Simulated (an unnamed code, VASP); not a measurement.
**Cross-check of Al4C3 between VASP and the unnamed code**

One calculation is typed for both programs; each brings its own data sets. How far apart do they land? The cell is taken from a series of runs on this material, whose earlier steps may have relaxed, scaled, displaced or heated it; both programs get it as it stands.

Main program and level: unnamed code; plane waves, with VASP 6.6.1 beside it; PBE with D3(BJ).

## Step 1: The starting structure

It takes space group R-3m (No. 166, trigonal). The conventional cell has a = 3.329 Å, b = 3.329 Å, c = 24.980 Å, α = 90.00°, β = 90.00°, γ = 120.00°. Nearest to Al lie 4 C at 1.94 to 2.22 Å. Nearest to Al lie 4 C at 1.90 to 2.17 Å. Nearest to C lie 5 Al at 1.90 to 2.22 Å. C has 6 Al at 2.17 Å nearest. Farther neighbours are not listed.

## Step 2: VASP: relaxation of cell and atoms, PBE with D3(BJ)

The relaxed volume is the usual yardstick between codes: in a stiff, nearly cubic crystal its relative difference is about their pressure difference at one cell divided by the bulk modulus.

Lines of VASP's logs that name or quote its potential files are left out.

Contents of INCAR:

```
SYSTEM = Al4C3
PREC = Accurate
ENCUT = 600
EDIFF = 1E-07
NELM = 120
ISMEAR = 0
SIGMA = 0.02
LREAL = .FALSE.
ALGO = Normal
GGA = PE
IVDW = 12
NBANDS = 19
LORBIT = 11
LWAVE = .FALSE.
LCHARG = .FALSE.
ISIF = 3
IBRION = 2
NSW = 80
EDIFFG = -0.005
LASPH = .TRUE.
GGA_COMPAT = .FALSE.
NELMIN = 4
EFERMI = MIDGAP
KPAR = 2
```

Contents of POSCAR:

```
Al4C3
1.0
    1.6645000000      0.9610000000      8.3266670000
   -1.6645000000      0.9610000000      8.3266670000
    0.0000000000     -1.9219990000      8.3266670000
Al C
4 3
Direct
    0.1279999727      0.1279999727      0.1280000393
    0.8719998139      0.8719998139      0.8720002676
    0.2929999375      0.2929999375      0.2930000899
    0.7069998491      0.7069998491      0.7070002169
    0.2169999537      0.2169999537      0.2170000666
    0.7829998329      0.7829998329      0.7830002402
    0.0000000000      0.0000000000      0.0000000000
```

Contents of KPOINTS:

```
Automatic mesh
0
Gamma
9 9 9
0 0 0
```

PAW data sets: Al and C (PBE family, release 64).

The run is started by

```
$ mpirun -np 2 vasp_std
```

Numbers of over 12 decimals in the logs are rounded to 6 here.

Output:

```text
[banner, memory and clock lines left out]
running    2 mpi-ranks, on    1 nodes
 distrk:  each k-point on    1 cores,    2 groups
 distr:  one band on    1 cores,    1 groups

 POSCAR found type information on POSCAR AlC
 POSCAR found :  2 types and       7 ions
 LDA part: xc-table for (Slater+PW92), standard interpolation
 POSCAR, INCAR and KPOINTS ok, starting setup
 FFT: planning ... GRIDC
 FFT: planning ... GRID_SOFT
 FFT: planning ... GRID
 WAVECAR not read
 entering main loop
       N       E                     dE             d eps       ncg     rms          rms(c)
DAV:   1     0.570903883014E+02    0.57090E+02   -0.11422E+04  3230   0.124E+03
DAV:   2    -0.445363665734E+02   -0.10163E+03   -0.97033E+02  4225   0.183E+02
DAV:   3    -0.507389968382E+02   -0.62026E+01   -0.61773E+01  4120   0.455E+01
DAV:   4    -0.508113528384E+02   -0.72356E-01   -0.72302E-01  4479   0.568E+00
DAV:   5    -0.508122032530E+02   -0.85041E-03   -0.85026E-03  4279   0.607E-01    0.135E+01
DAV:   6    -0.433572082013E+02    0.74550E+01   -0.25404E+01  3879   0.247E+01    0.409E+00
DAV:   7    -0.433102528647E+02    0.46955E-01   -0.19532E+00  4345   0.775E+00    0.279E+00
DAV:   8    -0.432824953165E+02    0.27758E-01   -0.17446E-01  3804   0.261E+00    0.553E-01
DAV:   9    -0.432759464860E+02    0.65488E-02   -0.23551E-02  4420   0.909E-01    0.295E-01
DAV:  10    -0.432761032271E+02   -0.15674E-03   -0.72098E-03  3686   0.470E-01    0.147E-01
DAV:  11    -0.432762240929E+02   -0.12087E-03   -0.24823E-04  4237   0.103E-01    0.557E-02
DAV:  12    -0.432762471885E+02   -0.23096E-04   -0.49041E-05  4234   0.533E-02    0.153E-02
DAV:  13    -0.432762488268E+02   -0.16383E-05   -0.11969E-05  4568   0.238E-02    0.729E-03
DAV:  14    -0.432762480427E+02    0.78406E-06   -0.42635E-06  4477   0.138E-02    0.219E-03
DAV:  15    -0.432762481463E+02   -0.10363E-06   -0.57549E-07  3649   0.488E-03    0.118E-03
DAV:  16    -0.432762481506E+02   -0.42504E-08   -0.49145E-08  2110   0.139E-03
   1 F= -.45231939E+02 E0= -.45231939E+02  d E =-.452319E+02
[... from here on, the cycles between the ionic steps are left out ...]
   2 F= -.45255462E+02 E0= -.45255462E+02  d E =-.235226E-01
   3 F= -.45258579E+02 E0= -.45258579E+02  d E =-.266392E-01
   4 F= -.45267514E+02 E0= -.45267514E+02  d E =-.893506E-02
   5 F= -.45268149E+02 E0= -.45268149E+02  d E =-.957003E-02
   6 F= -.45269740E+02 E0= -.45269740E+02  d E =-.159185E-02
   7 F= -.45269817E+02 E0= -.45269817E+02  d E =-.166858E-02
   8 F= -.45269935E+02 E0= -.45269935E+02  d E =-.117427E-03
   9 F= -.45269945E+02 E0= -.45269945E+02  d E =-.127580E-03
  10 F= -.45269958E+02 E0= -.45269958E+02  d E =-.134880E-04
 trial-energy change:   -0.000013  1 .order   -0.000013   -0.000038    0.000011
 step:   0.7124(harm=  0.7124)  dis= 0.00034  next Energy=   -45.269959 (dE=-0.145E-04)
 bond charge predicted
       N       E                     dE             d eps       ncg     rms          rms(c)
DAV:   1    -0.433044828672E+02   -0.32768E-04   -0.58887E-05  3511   0.507E-02    0.432E-03
DAV:   2    -0.433044824588E+02    0.40839E-06   -0.18330E-06  4177   0.869E-03    0.261E-03
DAV:   3    -0.433044822131E+02    0.24577E-06   -0.74862E-07  4234   0.506E-03    0.655E-04
DAV:   4    -0.433044822042E+02    0.88330E-08   -0.84544E-08  1813   0.197E-03
  11 F= -.45269959E+02 E0= -.45269959E+02  d E =-.146354E-04
 curvature:  -0.41 expect dE=-0.304E-05 dE for cont linesearch -0.732E-09
 trial: gam= 0.15454 g(F)=  0.452E-05 g(S)=  0.290E-05 ort = 0.290E-06 (trialstep = 0.879E+00)
 search vector abs. value=  0.863E-05
 reached required accuracy - stopping structural energy minimisation
```

OUTCAR, selected parts (step 2):

```text
ion  position               nearest neighbor table
   1  0.128  0.128  0.128-   6 1.94   6 1.94   6 1.94   5 2.22   2 2.73   2 2.73   2 2.73   4 2.91
                             4 2.91   4 2.91
   2  0.872  0.872  0.872-   5 1.94   5 1.94   5 1.94   6 2.22   1 2.73   1 2.73   1 2.73   3 2.91
                             3 2.91   3 2.91
   3  0.293  0.293  0.293-   5 1.90   7 2.17   7 2.17   7 2.17   4 2.78   4 2.78   4 2.78   2 2.91
                             2 2.91   2 2.91
   4  0.707  0.707  0.707-   6 1.90   7 2.17   7 2.17   7 2.17   3 2.78   3 2.78   3 2.78   1 2.91
                             1 2.91   1 2.91
   5  0.217  0.217  0.217-   3 1.90   2 1.94   2 1.94   2 1.94   1 2.22
   6  0.783  0.783  0.783-   4 1.90   1 1.94   1 1.94   1 1.94   2 2.22
   7  0.000  0.000  0.000-   4 2.17   4 2.17   3 2.17   3 2.17   3 2.17   4 2.17

  LATTYP: Found a trigonal (rhomboedric) cell.
 ALAT       =     8.5456108371
 COS(alpha) =     0.9241227692

 Subroutine GETGRP returns: Found 12 space group operations
 (whereof 12 operations were pure point group operations)

The static configuration has the point symmetry D_3d.

 Found     85 irreducible k-points:

   k-points           NKPTS =     85   k-points in BZ     NKDIM =     85   number of bands    NBANDS=     19

   dimension x,y,z NGX =    70 NGY =   70 NGZ =   70
   dimension x,y,z NGXF=   140 NGYF=  140 NGZF=  140

   ENCUT  =  600.0 eV  44.10 Ry    6.64 a.u.  17.07 17.07 17.07*2*pi/ulx,y,z

   NELECT =      24.0000    total number of electrons

 k-points in reciprocal lattice and weights: Automatic mesh
   0.00000000  0.00000000  0.00000000       0.001
   0.11111111  0.00000000  0.00000000       0.008
   0.22222222  0.00000000  0.00000000       0.008
   0.33333333  0.00000000  0.00000000       0.008
   0.44444444  0.00000000  0.00000000       0.008
   0.11111111  0.11111111  0.00000000       0.008
   0.22222222  0.11111111  0.00000000       0.016
   0.33333333  0.11111111  0.00000000       0.016
   0.44444444  0.11111111  0.00000000       0.016
[...]
0.44444444  0.44444444  0.44444444       0.003
  -0.44444444  0.44444444  0.44444444       0.008

 Edisp (eV)   -1.96551

 average (electrostatic) potential at core
       1 -71.1552       2 -71.1551       3 -72.6068       4 -72.6068       5 -44.8825
       6 -44.8825       7 -46.5489

 E-fermi :   8.2497

 k-point     1 :       0.0000    0.0000    0.0000
  band No.  band energies     occupation
    ...
      8       6.7483      2.00000
      9       6.7483      2.00000
     10       7.1867      2.00000
     11       7.5418      2.00000
     12       7.5418      2.00000
     13      10.6422      0.00000
     14      11.7077      0.00000
     15      13.1650      0.00000
     16      13.1684      0.00000
     17      13.1684      0.00000
    ...

 k-point     2 :       0.1111    0.0000    0.0000
  band No.  band energies     occupation
    ...
      8       6.0285      2.00000
      9       6.5341      2.00000
     10       6.8252      2.00000
     11       7.1657      2.00000
     12       7.4846      2.00000
     13      11.2024      0.00000
     14      12.0588      0.00000
     15      12.6631      0.00000
     16      13.6738      0.00000
     17      13.7116      0.00000
    ...

 k-point     3 :       0.2222    0.0000    0.0000
  band No.  band energies     occupation
    ...
      8       5.4447      2.00000
      9       5.4730      2.00000
     10       6.0771      2.00000
     11       6.8666      2.00000
     12       7.2859      2.00000
     13      10.6865      0.00000
     14      12.1564      0.00000
     15      12.2554      0.00000
     16      13.3266      0.00000
     17      13.7220      0.00000
    ...

 Edisp (eV)   -1.96548

  Total       0.01367     0.01367     0.00687     0.00000     0.00000     0.00000
  in kB       0.27541     0.27541     0.13837     0.00000     0.00000     0.00000
  external pressure =        0.23 kB  Pullay stress =        0.00 kB

  energy-cutoff  :      600.00
  volume of cell :       79.53
      direct lattice vectors                 reciprocal lattice vectors
     1.663252103  0.960279524  8.299044795     0.300615883  0.173560635  0.040165258
    -1.663252103  0.960279524  8.299044795    -0.300615883  0.173560635  0.040165258
    -0.000000000 -1.920558053  8.299044795     0.000000000 -0.347121271  0.040165279

 POSITION                                       TOTAL-FORCE (eV/Angst)
 -----------------------------------------------------------------------------------
     -0.00000      0.00000      3.23353        -0.000000     -0.000000     -0.000986
     -0.00000     -0.00000     21.66360        -0.000000      0.000000      0.000986
     -0.00000     -0.00000      7.30813        -0.000000      0.000000      0.004668
     -0.00000     -0.00000     17.58900        -0.000000     -0.000000     -0.004668
     -0.00000     -0.00000      5.39613         0.000000     -0.000000     -0.004910
     -0.00000     -0.00000     19.50101        -0.000000      0.000000      0.004910
      0.00000     -0.00000      0.00000        -0.000000      0.000000      0.000000
 -----------------------------------------------------------------------------------
    total drift:                               -0.000000      0.000252      0.000228

  FREE ENERGIE OF THE ION-ELECTRON SYSTEM (eV)
  ---------------------------------------------------
  free  energy   TOTEN  =       -45.2699593916 eV

  energy  without entropy=      -45.2699593916  energy(sigma->0) =      -45.26995939

 reached required accuracy - stopping structural energy minimisation

 total charge
# of ion       s       p       d       tot
------------------------------------------
    1        0.390   0.457   0.000   0.847
    2        0.390   0.457   0.000   0.847
    3        0.374   0.394   0.000   0.768
    4        0.374   0.394   0.000   0.768
    5        0.844   1.688   0.000   2.532
    6        0.844   1.688   0.000   2.532
    7        0.827   1.548   0.000   2.375
--------------------------------------------------
tot          4.043   6.626   0.000  10.669

[... 3 further parts left out ...]
```

CONTCAR:

```
Al4C3
   1.00000000000000
     1.6632521026012907    0.9602795244206490    8.2990447945147423
    -1.6632521026012907    0.9602795244206490    8.2990447945147423
    -0.0000000000000000   -1.9205580529094410    8.2990447948971404
  Al              C
     4     3
Direct
     0.1298756749983429    0.1298756749983429    0.1298757415983391
     0.8701241116016573    0.8701241116016573    0.8701245653016596
     0.2935329694141445    0.2935329694141445    0.2935331218141670
     0.7064668171858555    0.7064668171858555    0.7064671849858302
     0.2167367598099840    0.2167367598099840    0.2167368727099578
     0.7832630267900160    0.7832630267900160    0.7832634340900461
     0.0000000000000000    0.0000000000000000    0.0000000000000000
```

The gap is read on the k-mesh alone, so it is an upper bound where the band edges lie off the mesh. The run keeps the 12 symmetry operations of its start, so it cannot find a distortion of lower symmetry.

(Part 1 of 2 ends here.)

[Lines on the potential files, build, host, timing and source positions are cut from VASP's logs without a mark.]

[Logs are printed without paths, hosts, clocks, repeated set-up lines and the standing remarks that a program may print on its own settings, such as how far it seeks lower states.]

[Hosts, paths, dates, database ids (printed as entryN), source tags and the programs' standing remarks are cut or masked in the printed files.]

[VASP runs that did not converge can be left out without a line of their own.]
